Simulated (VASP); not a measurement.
# MnCo (Pm-3m) in VASP: notebook

The runs below take MnCo through single point, with PBEsol.

Everything below comes from runs of VASP 6.6.1. Logs are shortened: lines on timing, memory, paths and dates and some standing lists are left out, and cuts for length are marked.

## (1) The structure

The structure is cubic, space group Pm-3m (No. 221). Conventional cell: a = 2.854 Å, b = 2.854 Å, c = 2.854 Å, α = 90.00°, β = 90.00°, γ = 90.00°. Mn (site symmetry m-3m) has 8 Co at 2.47 Å as nearest neighbours. Around Co (site symmetry m-3m) lie 8 Mn at 2.47 Å.

The cell comes from a database or a generator and needn't be the stable form of this composition.

## (2) Single point, PBEsol, collinear spin, typed start

INCAR reads:

```
SYSTEM = MnCo
PREC = Accurate ; ENCUT = 520
EDIFF = 1E-6 ; ISMEAR = -1
SIGMA = 0.1 ; LREAL = .FALSE.
LASPH = .TRUE. ; NELM = 150
ALGO = Normal ; ISIF = 2
LWAVE = .FALSE. ; LCHARG = .FALSE.
ISPIN = 2 ; MAGMOM = 4 2.5
LORBIT = 11 ; LMAXMIX = 4
GGA = PS ; NBANDS = 22
```

KPOINTS reads:

```
regular mesh
0
G
  10 10 10
  0 0 0
```

POSCAR reads:

```
MnCo
1.0
    2.8536000000      0.0000000000      0.0000000000
    0.0000000000      2.8536000000      0.0000000000
    0.0000000000      0.0000000000      2.8536000000
Mn Co
1 1
Direct
    0.0000000000      0.0000000000      0.0000000000
    0.5000000000      0.5000000000      0.5000000000
```

Potentials or basis: VASP PAW PBE potentials, release 64 (Mn_pv, Co).

The run is started by

```
cat potpaw_PBE.64/Mn_pv/POTCAR potpaw_PBE.64/Co/POTCAR > POTCAR
mpirun -np 1 vasp_std > vasp.out
```

OUTCAR:

```text
SYSTEM = MnCo
   PREC = Accurate
   ENCUT = 520
   EDIFF = 1E-6
   ISMEAR = -1
   LREAL = .FALSE.
   LASPH = .TRUE.
   NELM = 150
   ISIF = 2
   ISPIN = 2
   LORBIT = 11
   GGA = PS

 ion  position               nearest neighbor table
   1  0.000  0.000  0.000-   2 2.47   2 2.47   2 2.47   2 2.47   2 2.47   2 2.47   2 2.47   2 2.47

   2  0.500  0.500  0.500-   1 2.47   1 2.47   1 2.47   1 2.47   1 2.47   1 2.47   1 2.47   1 2.47

  LATTYP: Found a simple cubic cell.
 ALAT       =     2.8536000000

  Lattice vectors:

 A1 = (   2.8536000000,   0.0000000000,   0.0000000000)
 A2 = (   0.0000000000,   2.8536000000,   0.0000000000)
 A3 = (   0.0000000000,   0.0000000000,   2.8536000000)

Analysis of symmetry for initial positions (statically):
=====================================================================
 Subroutine PRICEL returns:
 Original cell was already a primitive cell.

 Routine SETGRP: Setting up the symmetry group for a
 simple cubic supercell.

 Subroutine GETGRP returns: Found 48 space group operations
[... 9 lines left out ...]

 Routine SETGRP: Setting up the symmetry group for a
 simple cubic supercell.

 Subroutine GETGRP returns: Found 48 space group operations
 (whereof 48 operations were pure point group operations)
 out of a pool of 48 trial point group operations.

The dynamic configuration has the point symmetry O_h .

Analysis of structural, dynamic, and magnetic symmetry:
=====================================================================
 Subroutine PRICEL returns:
 Original cell was already a primitive cell.

 Routine SETGRP: Setting up the symmetry group for a
 simple cubic supercell.

 Subroutine GETGRP returns: Found 48 space group operations
 (whereof 48 operations were pure point group operations)
 out of a pool of 48 trial point group operations.

The overall configuration has the point symmetry O_h .

 Subroutine INISYM returns: Found 48 space group operations
[... 5 lines left out ...]
                                     Primitive cell

  volume of cell :      23.2370

  direct lattice vectors                    reciprocal lattice vectors
     2.853600000  0.000000000  0.000000000     0.350434539  0.000000000  0.000000000
     0.000000000  2.853600000  0.000000000     0.000000000  0.350434539  0.000000000
     0.000000000  0.000000000  2.853600000     0.000000000  0.000000000  0.350434539

  length of vectors
     2.853600000  2.853600000  2.853600000     0.350434539  0.350434539  0.350434539

  position of ions in fractional coordinates (direct lattice)
     0.000000000  0.000000000  0.000000000
     0.500000000  0.500000000  0.500000000

  ion indices of the primitive-cell ions
   primitive index   ion index
                 1           1
                 2           2

----------------------------------------------------------------------------------------

 KPOINTS: regular mesh

Automatic generation of k-mesh.
 Grid dimensions read from file:
 generate k-points for:   10   10   10

 Generating k-lattice:

  Cartesian coordinates                     Fractional coordinates (reciprocal lattice)
     0.035043454  0.000000000  0.000000000     0.100000000  0.000000000  0.000000000
     0.000000000  0.035043454  0.000000000     0.000000000  0.100000000  0.000000000
     0.000000000  0.000000000  0.035043454     0.000000000  0.000000000  0.100000000

  Length of vectors
     0.035043454  0.035043454  0.035043454

  Shift w.r.t. Gamma in fractional coordinates (k-lattice)
     0.000000000  0.000000000  0.000000000

 Subroutine IBZKPT returns following result:
 ===========================================

 Found     56 irreducible k-points:

 Following reciprocal coordinates:
            Coordinates               Weight
  0.000000  0.000000  0.000000      1.000000
  0.100000  0.000000  0.000000      6.000000
  0.200000  0.000000  0.000000      6.000000
  0.300000  0.000000  0.000000      6.000000
  0.400000  0.000000  0.000000      6.000000
  0.500000  0.000000  0.000000      3.000000
[... 16 lines left out ...]
  0.200000  0.100000  0.100000     24.000000
  0.300000  0.100000  0.100000     24.000000
 [... further k-points ...]
   k-points           NKPTS =     56   k-points in BZ     NKDIM =     56   number of bands    NBANDS=     22
   number of dos      NEDOS =    301   number of ions     NIONS =      2
   total plane-waves  NPLWV =  13824
   dimension x,y,z NGX =    24 NGY =   24 NGZ =   24
   dimension x,y,z NGXF=    48 NGYF=   48 NGZF=   48
   ions per type =               1   1
   NGX,Y,Z   is equivalent  to a cutoff of  13.98, 13.98, 13.98 a.u.
   NGXF,Y,Z  is equivalent  to a cutoff of  27.96, 27.96, 27.96 a.u.
 SYSTEM =  MnCo
   PREC   = accura    normal or accurate (medium, high low for compatibility)
   ISTART =      0    job   : 0-new  1-cont  2-samecut
   ICHARG =      2    charge: 1-file 2-atom 10-const
   ISPIN  =      2    spin polarized calculation?
   LNONCOLLINEAR =      F non collinear calculations
   LSORBIT =      F    spin-orbit coupling
   LASPH  =      T    aspherical Exc in radial PAW
   ENCUT  =  520.0 eV  38.22 Ry    6.18 a.u.   5.31  5.31  5.31*2*pi/ulx,y,z
   NELM   =    150;   NELMIN=  2; NELMDL= -5     # of ELM steps
   EDIFF  = 0.1E-05   stopping-criterion for ELM
   LREAL  =      F    real-space projection
   EDIFFG = 0.1E-04   stopping-criterion for IOM
   NSW    =      0    number of steps for IOM
   IBRION =     -1    ionic relax: 0-MD 1-quasi-New 2-CG
   NFREE  =      0    steps in history (QN), initial steepest desc. (CG)
   ISIF   =      2    stress and relaxation
   ISYM   =      2    0-nonsym 1-usesym 2-fastsym
   POTIM  = 0.5000    time-step for ionic-motion
   TEBEG  =    0.0;   TEEND  =   0.0 temperature during run
   PSTRESS=    0.0 pullay stress
   NELECT =      22.0000    total number of electrons
   NUPDOWN=      -1.0000    fix difference up-down
   EMIN   =  10.00;   EMAX   =-10.00  energy-range for DOS
   EFERMI =   0.00;   METHOD = LEGACY
   ISMEAR =    -1;   SIGMA  =   0.10  broadening in eV -4-tet -1-fermi 0-gaus
   EFERMI_NEDOS =   21; number of points for ismear=-14 and -15
   IALGO  =     38    algorithm
   IMIX   =      4    mixing-type and parameters
     AMIX     =   0.40;   BMIX     =  1.00
     AMIX_MAG =   1.60;   BMIX_MAG =  1.00
  volume/ion in A,a.u.               =      11.62        78.41
  Fermi-wavevector in a.u.,A,eV,Ry     =   1.607518  3.037769 35.159026  2.584116
  Thomas-Fermi vector in A             =   2.703534
   LORBIT       =     11    0 simple, 1 ext, 2 COOP (PROOUT), +10 PAW based schemes
   GGA     = PS    functional components
   LHFCALC =     F    Hartree Fock is set to
   AEXX    =    0.0000 exact exchange contribution
   IVDW    =     0    specifies the selected vdW correction
   LEPSILON=     F    determine dielectric tensor
   LRPA    =     F    only Hartree local field effects (RPA)
 spin polarized calculation
  energy-cutoff  :      520.00
  volume of cell :       23.24
 maximum number of plane-waves:       639
 NGX is ok and might be reduce to    24
   NGX = 11   NGY = 11   NGZ = 11

 number of electron      22.0000001 magnetization       4.0355600

 Free energy of the ion-electron system (eV)
  ---------------------------------------------------
  ext. energy  EPLUGINS =         0.00000000
  ---------------------------------------------------
  free energy    TOTEN  =       -17.37965753 eV

  energy without entropy =      -17.32265006  energy(sigma->0) =      -17.35115380

 E-fermi :   9.3243     XC(G=0): -13.4140

 val. band max:        9.3180466990   @ k =   0.3000   0.1000   0.1000
 cond. band min:       9.3293172005   @ k =   0.2000   0.0000   0.0000
 fundamental gap:      0.0112705015
 Fermi energy:         9.3243371643

 spin component 1

 k-point     1 :       0.0000    0.0000    0.0000
  band No.  band energies     occupation
      1     -39.6388      1.00000
      2     -39.6388      1.00000
      3     -39.6388      1.00000
      4       0.7778      1.00000
      5       4.5708      1.00000
      6       4.5708      1.00000
[... 14 lines left out ...]
     21      33.2742      0.00000
     22      33.2742      0.00000

 k-point     2 :       0.1000    0.0000    0.0000
  band No.  band energies     occupation
      1     -39.6482      1.00000
      2     -39.6382      1.00000
      3     -39.6382      1.00000
      4       0.9823      1.00000
      5       4.6578      1.00000
      6       4.6584      1.00000
[... 14 lines left out ...]
     21      32.2268      0.00000
     22      33.1597      0.00000
[... 523 lines left out ...]
     21      30.1045      0.00000
     22      33.0575      0.00000

 k-point    24 :       0.3000    0.1000    0.1000
  band No.  band energies     occupation
      1     -39.7014      1.00000
      2     -39.6429      1.00000
      3     -39.6426      1.00000
      4       2.8297      1.00000
      5       5.2784      1.00000
      6       5.4034      1.00000
[... 14 lines left out ...]
     21      28.7972      0.00000
     22      32.6486      0.00000

 [... further k-points ...]

 spin component 2

 k-point     1 :       0.0000    0.0000    0.0000
  band No.  band energies     occupation
      1     -36.6186      1.00000
      2     -36.6186      1.00000
      3     -36.6186      1.00000
      4       1.1179      1.00000
      5       6.1931      1.00000
      6       6.1931      1.00000
[... 14 lines left out ...]
     21      33.3699      0.00000
     22      33.3699      0.00000

 k-point     2 :       0.1000    0.0000    0.0000
  band No.  band energies     occupation
      1     -36.6294      1.00000
      2     -36.6178      1.00000
      3     -36.6178      1.00000
      4       1.3235      1.00000
      5       6.2640      1.00000
      6       6.2901      1.00000
[... 14 lines left out ...]
     21      32.4364      0.00000
     22      33.3111      0.00000
[... 523 lines left out ...]
     21      30.5873      0.00000
     22      33.9437      0.00000

 k-point    24 :       0.3000    0.1000    0.1000
  band No.  band energies     occupation
      1     -36.6904      1.00000
      2     -36.6232      1.00000
      3     -36.6228      1.00000
      4       3.2131      1.00000
      5       6.6677      1.00000
      6       7.0525      1.00000
[... 14 lines left out ...]
     21      29.4381      0.00000
     22      33.0320      0.00000

 [... further k-points ...]
[... 5 lines left out ...]
  --------------------------------------------------------------------------------------
  -------------------------------------------------------------------------------------
  Total       -1.3477805     -1.3477805     -1.3477805     -0.0000000      0.0000000     -0.0000000
  in kB      -92.9288318    -92.9288318    -92.9288318     -0.0000000      0.0000000     -0.0000000
  external PRESSURE =     -92.9288318 kB  Pullay stress =       0.0000000 kB

 VOLUME and BASIS-vectors are now :
 -----------------------------------------------------------------------------
  energy-cutoff  :      520.00
  volume of cell :       23.24
      direct lattice vectors                 reciprocal lattice vectors
     2.853600000  0.000000000  0.000000000     0.350434539  0.000000000  0.000000000
     0.000000000  2.853600000  0.000000000     0.000000000  0.350434539  0.000000000
     0.000000000  0.000000000  2.853600000     0.000000000  0.000000000  0.350434539

 POSITION                                       TOTAL-FORCE (eV/Angst)
 -----------------------------------------------------------------------------------
      0.00000      0.00000      0.00000         0.000000      0.000000      0.000000
      1.42680      1.42680      1.42680         0.000000      0.000000      0.000000
 -----------------------------------------------------------------------------------
    total drift:                                0.000000      0.000000     -0.000000

  FREE ENERGIE OF THE ION-ELECTRON SYSTEM (eV)
  ---------------------------------------------------
  free  energy   TOTEN  =       -17.3796575332 eV

  energy  without entropy=      -17.3226500585  energy(sigma->0) =      -17.35115380

 total charge

# of ion       s       p       d       tot
------------------------------------------
    1        0.368   6.330   5.028  11.726
    2        0.496   0.511   7.287   8.294
--------------------------------------------------
tot          0.864   6.841  12.315  20.020

 magnetization (x)

# of ion       s       p       d       tot
------------------------------------------
    1        0.000  -0.009   2.813   2.804
    2       -0.012  -0.032   1.246   1.202
--------------------------------------------------
tot         -0.012  -0.041   4.059   4.006
```

Wall time 35 s (1 thread of Intel Xeon 6975P-C, shared host); peak memory 0.18 GiB.

Results:

* Free energy: -17.3797 eV
* Pressure: -9.3 GPa
* Band gap on the k mesh: none (metal or under the smearing width)
* Net moment: 4.04 μB per cell
* Site moments: Mn +2.80; Co +1.20 μB
* Valence electrons inside the program's atomic spheres: Mn 11.73; Co 8.29

Caveat: the PAW data sets were made with another functional, which shifts forces and pressure a little.

## (3) Single point, PBEsol, collinear spin, typed start

This run uses another cell than the first one, of 11.93 Å³/atom, 1.027 times its volume.

INCAR reads:

```
  ALGO = Normal
  EDIFF = 1E-6
  ENCUT = 520
  GGA = PS
  ISIF = 2
  ISMEAR = -1
  ISPIN = 2
  LASPH = T
  LCHARG = T
  LELF = T
  LMAXMIX = 4
  LORBIT = 11
  LREAL = F
  LVHAR = T
  LWAVE = F
  MAGMOM = 4 2.5
  NBANDS = 22
  NELM = 150
  PREC = Accurate
  SIGMA = 0.1
```

KPOINTS reads:

```
k-points
0
Gamma
  10 10 10
```

POSCAR reads:

```
MnCo
1.0
    2.8787431457      0.0000000000      0.0000000000
    0.0000000000      2.8787431457      0.0000000000
    0.0000000000      0.0000000000      2.8787431457
Mn Co
1 1
Direct
    0.0000000000      0.0000000000      0.0000000000
    0.5000000000      0.5000000000      0.5000000000
```

Potentials or basis: VASP PAW PBE potentials, release 64 (Mn_pv, Co).

The run is started by

```
cat potpaw_PBE.64/Mn_pv/POTCAR potpaw_PBE.64/Co/POTCAR > POTCAR
mpirun -np 1 vasp_std > vasp.out
```

OUTCAR:

```text
EDIFF = 1E-6
   ENCUT = 520
   GGA = PS
   ISIF = 2
   ISMEAR = -1
   ISPIN = 2
   LASPH = T
   LORBIT = 11
   LREAL = F
   NELM = 150
   PREC = Accurate

 ion  position               nearest neighbor table
   1  0.000  0.000  0.000-   2 2.49   2 2.49   2 2.49   2 2.49   2 2.49   2 2.49   2 2.49   2 2.49

   2  0.500  0.500  0.500-   1 2.49   1 2.49   1 2.49   1 2.49   1 2.49   1 2.49   1 2.49   1 2.49

  LATTYP: Found a simple cubic cell.
 ALAT       =     2.8787431457

  Lattice vectors:

 A1 = (   2.8787431457,   0.0000000000,   0.0000000000)
 A2 = (   0.0000000000,   2.8787431457,   0.0000000000)
 A3 = (   0.0000000000,   0.0000000000,   2.8787431457)

Analysis of symmetry for initial positions (statically):
=====================================================================
 Subroutine PRICEL returns:
 Original cell was already a primitive cell.

 Routine SETGRP: Setting up the symmetry group for a
 simple cubic supercell.

 Subroutine GETGRP returns: Found 48 space group operations
[... 9 lines left out ...]

 Routine SETGRP: Setting up the symmetry group for a
 simple cubic supercell.

 Subroutine GETGRP returns: Found 48 space group operations
 (whereof 48 operations were pure point group operations)
 out of a pool of 48 trial point group operations.

The dynamic configuration has the point symmetry O_h .

Analysis of structural, dynamic, and magnetic symmetry:
=====================================================================
 Subroutine PRICEL returns:
 Original cell was already a primitive cell.

 Routine SETGRP: Setting up the symmetry group for a
 simple cubic supercell.

 Subroutine GETGRP returns: Found 48 space group operations
 (whereof 48 operations were pure point group operations)
 out of a pool of 48 trial point group operations.

The overall configuration has the point symmetry O_h .

 Subroutine INISYM returns: Found 48 space group operations
[... 5 lines left out ...]
                                     Primitive cell

[... 123 lines left out ...]
  volume of cell :       23.86
 maximum number of plane-waves:       656
 NGX is ok and might be reduce to    24
   NGX = 11   NGY = 11   NGZ = 11

 number of electron      21.9999993 magnetization       4.0576374

 Free energy of the ion-electron system (eV)
  ---------------------------------------------------
  ext. energy  EPLUGINS =         0.00000000
  ---------------------------------------------------
  free energy    TOTEN  =       -17.33542698 eV

  energy without entropy =      -17.27786587  energy(sigma->0) =      -17.30664643

 E-fermi :   8.9462     XC(G=0): -13.2593

 val. band max:        8.9439760347   @ k =   0.2000   0.0000   0.0000
 cond. band min:       9.0017544585   @ k =   0.1000   0.0000   0.0000
 fundamental gap:      0.0577784238
 Fermi energy:         8.9462133598

 spin component 1

 k-point     1 :       0.0000    0.0000    0.0000
  band No.  band energies     occupation
      1     -40.0088      1.00000
      2     -40.0088      1.00000
      3     -40.0088      1.00000
      4       0.5760      1.00000
      5       4.3678      1.00000
      6       4.3678      1.00000
[... 589 lines left out ...]
     21      28.1026      0.00000
     22      31.9719      0.00000

 [... further k-points ...]

 spin component 2

 k-point     1 :       0.0000    0.0000    0.0000
  band No.  band energies     occupation
      1     -36.9399      1.00000
      2     -36.9399      1.00000
      3     -36.9399      1.00000
      4       0.9083      1.00000
      5       6.0017      1.00000
      6       6.0017      1.00000
[... 589 lines left out ...]
     21      28.7386      0.00000
     22      32.3497      0.00000

 [... further k-points ...]
[... 5 lines left out ...]
  --------------------------------------------------------------------------------------
  -------------------------------------------------------------------------------------
  Total       -2.0301629     -2.0301629     -2.0301629      0.0000000      0.0000000     -0.0000000
  in kB     -136.3429610   -136.3429610   -136.3429610      0.0000000      0.0000000     -0.0000000
  external PRESSURE =    -136.3429610 kB  Pullay stress =       0.0000000 kB

 VOLUME and BASIS-vectors are now :
 -----------------------------------------------------------------------------
  energy-cutoff  :      520.00
  volume of cell :       23.86
      direct lattice vectors                 reciprocal lattice vectors
     2.878743146  0.000000000  0.000000000     0.347373819  0.000000000  0.000000000
     0.000000000  2.878743146  0.000000000     0.000000000  0.347373819  0.000000000
     0.000000000  0.000000000  2.878743146     0.000000000  0.000000000  0.347373819

 POSITION                                       TOTAL-FORCE (eV/Angst)
 -----------------------------------------------------------------------------------
      0.00000      0.00000      0.00000         0.000000      0.000000      0.000000
      1.43937      1.43937      1.43937         0.000000      0.000000      0.000000
 -----------------------------------------------------------------------------------
    total drift:                                0.000000      0.000000     -0.000000

  FREE ENERGIE OF THE ION-ELECTRON SYSTEM (eV)
  ---------------------------------------------------
  free  energy   TOTEN  =       -17.3354269828 eV

  energy  without entropy=      -17.2778658706  energy(sigma->0) =      -17.30664643

 total charge

# of ion       s       p       d       tot
------------------------------------------
    1        0.360   6.315   5.011  11.685
    2        0.485   0.488   7.276   8.249
--------------------------------------------------
tot          0.845   6.803  12.287  19.934

 magnetization (x)

# of ion       s       p       d       tot
------------------------------------------
    1        0.001  -0.009   2.859   2.850
    2       -0.014  -0.033   1.228   1.181
--------------------------------------------------
tot         -0.013  -0.042   4.086   4.031
```

Run time: 32 s. Hardware: 1 thread of Intel Xeon 6975P-C, shared host; peak memory 0.18 GiB.

What came out:

| Property | Result |
| --- | --- |
| Free energy | -17.3354 eV |
| Pressure | -13.6 GPa |
| Band gap on the k mesh | none (metal or under the smearing width) |
| Net moment | 4.06 μB per cell |
| Site moments | Mn +2.85; Co +1.18 μB |
| Valence electrons inside the program's atomic spheres | Mn 11.69; Co 8.25 |

Caveat: the PAW data sets were made with another functional, which shifts forces and pressure a little.

(Part 1 of 2 ends here.)
